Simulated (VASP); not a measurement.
# FeSb (P6_3/mmc) in VASP: notebook, part 2 of 2

VASP 6.6.1. The steps go on from the part before.

**3. Single point, PBEsol, collinear spin, ferromagnetic start (17.70 Å³/atom)**

This run uses another cell than the first one, of 17.70 Å³/atom.

Input file INCAR:

```
PREC     = Accurate       # precision mode
ENCUT    = 520            # plane-wave cutoff, eV
EDIFF    = 1E-6           # SCF threshold, eV
ISMEAR   = 0              # smearing method
SIGMA    = 0.1            # smearing width, eV
LREAL    = F              # projectors in reciprocal space
LASPH    = T              # aspherical terms in the spheres
NELM     = 150            # most SCF steps
ALGO     = Normal         # electronic algorithm
ISIF     = 2              # what is computed and relaxed
LWAVE    = F              # write WAVECAR
LCHARG   = F              # write CHGCAR
ISPIN    = 2              # spin polarisation
MAGMOM   = 1.32 1.32 0 0  # initial moments
LORBIT   = 11             # projections on sites
LMAXMIX  = 4              # l up to which the mixer works
GGA      = PS             # functional
NBANDS   = 25             # bands
```

Input file KPOINTS:

```
Automatic mesh
0
Gamma
  12 12 8
```

Input file POSCAR:

```
FeSb
1.0
    4.0371808945      0.0000000000      0.0000000000
   -2.0185904473      3.4963012143      0.0000000000
    0.0000000000      0.0000000000      5.0158328074
Fe Sb
2 2
Direct
    0.0000000000      0.0000000000      0.0000000000
    0.0000000000      0.0000000000      0.5000000000
    0.3333333333      0.6666666667      0.2500000000
    0.6666666667      0.3333333333      0.7500000000
```

Potentials or basis: VASP PAW PBE potentials, release 64 (Fe, Sb).

The run is started by

```console
$ cat potpaw_PBE.64/Fe/POTCAR potpaw_PBE.64/Sb/POTCAR > POTCAR
$ mpirun -np 1 vasp_std > vasp.out
```

OUTCAR:

```text
PREC = Accurate
   ENCUT = 520
   EDIFF = 1E-6
   ISMEAR = 0
   LREAL = F
   LASPH = T
   NELM = 150
   ISIF = 2
   ISPIN = 2
   LORBIT = 11
   GGA = PS

 ion  position               nearest neighbor table
   1  0.000  0.000  0.000-   2 2.51   2 2.51   4 2.65   3 2.65   4 2.65   3 2.65   4 2.65   3 2.65

   2  0.000  0.000  0.500-   1 2.51   1 2.51   4 2.65   3 2.65   4 2.65   3 2.65   4 2.65   3 2.65

   3  0.333  0.667  0.250-   1 2.65   2 2.65   1 2.65   2 2.65   1 2.65   2 2.65   4 3.42   4 3.42
                             4 3.42   4 3.42   4 3.42   4 3.42
   4  0.667  0.333  0.750-   1 2.65   2 2.65   1 2.65   2 2.65   1 2.65   2 2.65   3 3.42   3 3.42
                             3 3.42   3 3.42   3 3.42   3 3.42

  LATTYP: Found a hexagonal cell.
 ALAT       =     4.0371808945
 C/A-ratio  =     1.2424097256

  Lattice vectors:

 A1 = (   4.0371808945,   0.0000000000,   0.0000000000)
 A2 = (  -2.0185904473,   3.4963012143,   0.0000000000)
 A3 = (   0.0000000000,   0.0000000000,   5.0158328074)

Analysis of symmetry for initial positions (statically):
=====================================================================
 Subroutine PRICEL returns:
 Original cell was already a primitive cell.

 Routine SETGRP: Setting up the symmetry group for a
 hexagonal supercell.

 Subroutine GETGRP returns: Found 24 space group operations
 (whereof 12 operations were pure point group operations)
 out of a pool of 24 trial point group operations.

The static configuration has the point symmetry D_3d.
 The point group associated with its full space group is D_6h.

Analysis of symmetry for dynamics (positions and initial velocities):
=====================================================================
 Subroutine PRICEL returns:
 Original cell was already a primitive cell.

 Routine SETGRP: Setting up the symmetry group for a
 hexagonal supercell.

 Subroutine GETGRP returns: Found 24 space group operations
 (whereof 12 operations were pure point group operations)
 out of a pool of 24 trial point group operations.

The dynamic configuration has the point symmetry D_3d.
 The point group associated with its full space group is D_6h.

Analysis of structural, dynamic, and magnetic symmetry:
=====================================================================
 Subroutine PRICEL returns:
 Original cell was already a primitive cell.

 Routine SETGRP: Setting up the symmetry group for a
 hexagonal supercell.

 Subroutine GETGRP returns: Found 24 space group operations
 (whereof 12 operations were pure point group operations)
 out of a pool of 24 trial point group operations.

The overall configuration has the point symmetry D_3d.
 The point group associated with its full space group is D_6h.

 Subroutine INISYM returns: Found 24 space group operations
 (whereof 12 operations are pure point group operations),
 and found     1 'primitive' translations

----------------------------------------------------------------------------------------

                                     Primitive cell

  volume of cell :      70.7995

  direct lattice vectors                    reciprocal lattice vectors
     4.037180894  0.000000000  0.000000000     0.247697595  0.143008273  0.000000000
    -2.018590447  3.496301214  0.000000000     0.000000000  0.286016547  0.000000000
[... 82 lines left out ...]
   ICHARG =      2    charge: 1-file 2-atom 10-const
   ISPIN  =      2    spin polarized calculation?
   LNONCOLLINEAR =      F non collinear calculations
   LSORBIT =      F    spin-orbit coupling
   LASPH  =      T    aspherical Exc in radial PAW
   ENCUT  =  520.0 eV  38.22 Ry    6.18 a.u.   7.51  7.51  9.33*2*pi/ulx,y,z
   NELM   =    150;   NELMIN=  2; NELMDL= -5     # of ELM steps
   EDIFF  = 0.1E-05   stopping-criterion for ELM
   LREAL  =      F    real-space projection
   EDIFFG = 0.1E-04   stopping-criterion for IOM
   NSW    =      0    number of steps for IOM
   IBRION =     -1    ionic relax: 0-MD 1-quasi-New 2-CG
   NFREE  =      0    steps in history (QN), initial steepest desc. (CG)
   ISIF   =      2    stress and relaxation
   ISYM   =      2    0-nonsym 1-usesym 2-fastsym
   POTIM  = 0.5000    time-step for ionic-motion
   TEBEG  =    0.0;   TEEND  =   0.0 temperature during run
   PSTRESS=    0.0 pullay stress
   NELECT =      26.0000    total number of electrons
   NUPDOWN=      -1.0000    fix difference up-down
   EMIN   =  10.00;   EMAX   =-10.00  energy-range for DOS
   EFERMI =   0.00;   METHOD = LEGACY
   ISMEAR =     0;   SIGMA  =   0.10  broadening in eV -4-tet -1-fermi 0-gaus
   EFERMI_NEDOS =   21; number of points for ismear=-14 and -15
   IALGO  =     38    algorithm
   IMIX   =      4    mixing-type and parameters
     AMIX     =   0.40;   BMIX     =  1.00
     AMIX_MAG =   1.60;   BMIX_MAG =  1.00
  volume/ion in A,a.u.               =      17.70       119.44
  Fermi-wavevector in a.u.,A,eV,Ry     =   1.172346  2.215413 18.699790  1.374396
  Thomas-Fermi vector in A             =   2.308776
   LORBIT       =     11    0 simple, 1 ext, 2 COOP (PROOUT), +10 PAW based schemes
   GGA     = PS    functional components
   LHFCALC =     F    Hartree Fock is set to
   AEXX    =    0.0000 exact exchange contribution
   IVDW    =     0    specifies the selected vdW correction
   LEPSILON=     F    determine dielectric tensor
   LRPA    =     F    only Hartree local field effects (RPA)
 spin polarized calculation
 Gauss-broadening in eV      SIGMA  =   0.10
  energy-cutoff  :      520.00
  volume of cell :       70.80
 maximum number of plane-waves:      1938
   NGX = 15   NGY = 15   NGZ = 19

 number of electron      26.0000013 magnetization       2.6938455

 Free energy of the ion-electron system (eV)
  ---------------------------------------------------
  ext. energy  EPLUGINS =         0.00000000
  ---------------------------------------------------
  free energy    TOTEN  =       -27.07287663 eV

  energy without entropy =      -27.05016216  energy(sigma->0) =      -27.06151939

 E-fermi :   8.2356     XC(G=0): -11.5401

 val. band max:        8.2346982694   @ k =   0.3333   0.2500   0.1250
 cond. band min:       8.2362893248   @ k =   0.2500   0.1667   0.1250
 fundamental gap:      0.0015910555
 Fermi energy:         8.2355938527

 spin component 1

 k-point     1 :       0.0000    0.0000    0.0000
  band No.  band energies     occupation
      1      -4.2593      1.00000
      2       0.3985      1.00000
      3       2.5933      1.00000
      4       4.3534      1.00000
      5       4.3534      1.00000
      6       5.1885      1.00000
[... 661 lines left out ...]
     24      17.3458      0.00000
     25      19.8493      0.00000

 [... further k-points ...]

 spin component 2

 k-point     1 :       0.0000    0.0000    0.0000
  band No.  band energies     occupation
      1      -4.2859      1.00000
      2       0.3295      1.00000
      3       2.7121      1.00000
      4       4.9452      1.00000
      5       4.9452      1.00000
      6       6.0346      1.00000
[... 661 lines left out ...]
     24      17.4862      0.00000
     25      19.9977      0.00000

 [... further k-points ...]
[... 5 lines left out ...]
  --------------------------------------------------------------------------------------
  -------------------------------------------------------------------------------------
  Total       -2.8120743     -2.8120743     -2.7911834      0.0000000      0.0000000      0.0000000
  in kB      -63.6366448    -63.6366448    -63.1638890      0.0000000      0.0000000      0.0000000
  external PRESSURE =     -63.4790595 kB  Pullay stress =       0.0000000 kB

 VOLUME and BASIS-vectors are now :
 -----------------------------------------------------------------------------
  energy-cutoff  :      520.00
  volume of cell :       70.80
      direct lattice vectors                 reciprocal lattice vectors
     4.037180894  0.000000000  0.000000000     0.247697595  0.143008273  0.000000000
    -2.018590447  3.496301214  0.000000000     0.000000000  0.286016547  0.000000000
     0.000000000  0.000000000  5.015832807     0.000000000  0.000000000  0.199368687

 POSITION                                       TOTAL-FORCE (eV/Angst)
 -----------------------------------------------------------------------------------
      0.00000      0.00000      0.00000        -0.000000     -0.000000     -0.000000
      0.00000      0.00000      2.50792        -0.000000     -0.000000     -0.000000
     -0.00000      2.33087      1.25396         0.000000     -0.000000      0.000000
      2.01859      1.16543      3.76187        -0.000000      0.000000      0.000000
 -----------------------------------------------------------------------------------
    total drift:                                0.000000      0.000000     -0.000000

  FREE ENERGIE OF THE ION-ELECTRON SYSTEM (eV)
  ---------------------------------------------------
  free  energy   TOTEN  =       -27.0728766306 eV

  energy  without entropy=      -27.0501621557  energy(sigma->0) =      -27.06151939

 total charge

# of ion       s       p       d       tot
------------------------------------------
    1        0.417   0.460   6.408   7.285
    2        0.417   0.460   6.408   7.285
    3        1.116   1.250   0.077   2.443
    4        1.116   1.250   0.077   2.443
--------------------------------------------------
tot          3.067   3.420  12.970  19.457

 magnetization (x)

# of ion       s       p       d       tot
------------------------------------------
    1        0.010   0.004   1.442   1.455
    2        0.010   0.004   1.442   1.455
    3       -0.003  -0.067  -0.002  -0.072
    4       -0.003  -0.067  -0.002  -0.072
--------------------------------------------------
tot          0.014  -0.126   2.879   2.766
```

It took 2.3 min on 1 thread of Intel Xeon 6975P-C (Granite Rapids), shared host; peak memory 0.39 GiB.

What came out:

* Free energy: -27.0729 eV
* Pressure: -6.3 GPa
* Net moment: 2.69 μB per cell
* Site moments: Fe +1.46; Sb -0.07 μB
* Valence electrons inside the program's atomic spheres: Fe 7.29; Sb 2.44

Levels at points of the mesh, in eV from the Fermi level:
Spin up:
```
           k point  band 11  band 12  band 13  band 14  band 15  band 16  band 17  band 18
(0.00, 0.00, 0.00)    -0.84    -0.84     0.66     0.66     1.00     2.96     2.96     2.96
(0.50, 0.00, 0.00)    -1.65    -1.23    -0.99    -0.88    -0.82     0.11     2.13     3.97
(0.00, 0.00, 0.50)    -1.82    -1.82     0.61     0.61     2.49     2.49     2.49     2.49
(0.50, 0.00, 0.50)    -1.40    -1.40    -1.39    -1.39     0.59     0.59     2.18     2.18
```
Spin down:
```
           k point  band 9  band 10  band 11  band 12  band 13  band 14  band 15  band 16
(0.00, 0.00, 0.00)   -0.40    -0.40     0.68     0.68     0.90     0.90     2.12     2.92
(0.50, 0.00, 0.00)   -2.21    -0.81    -0.47    -0.02     0.07     0.82     0.92     1.33
(0.00, 0.00, 0.50)   -0.46    -0.46    -0.46    -0.46     0.83     0.83     3.09     3.09
(0.50, 0.00, 0.50)   -0.49    -0.49    -0.17    -0.17    -0.07    -0.07     1.53     1.53
```

Caveat: the cell stands under tension; the PAW data sets were made with another functional, which shifts forces and pressure a little; spin-orbit coupling is left out, which moves the levels of the heavy elements; the run started ferromagnetic, and an antiferromagnetic order may lie lower in energy.
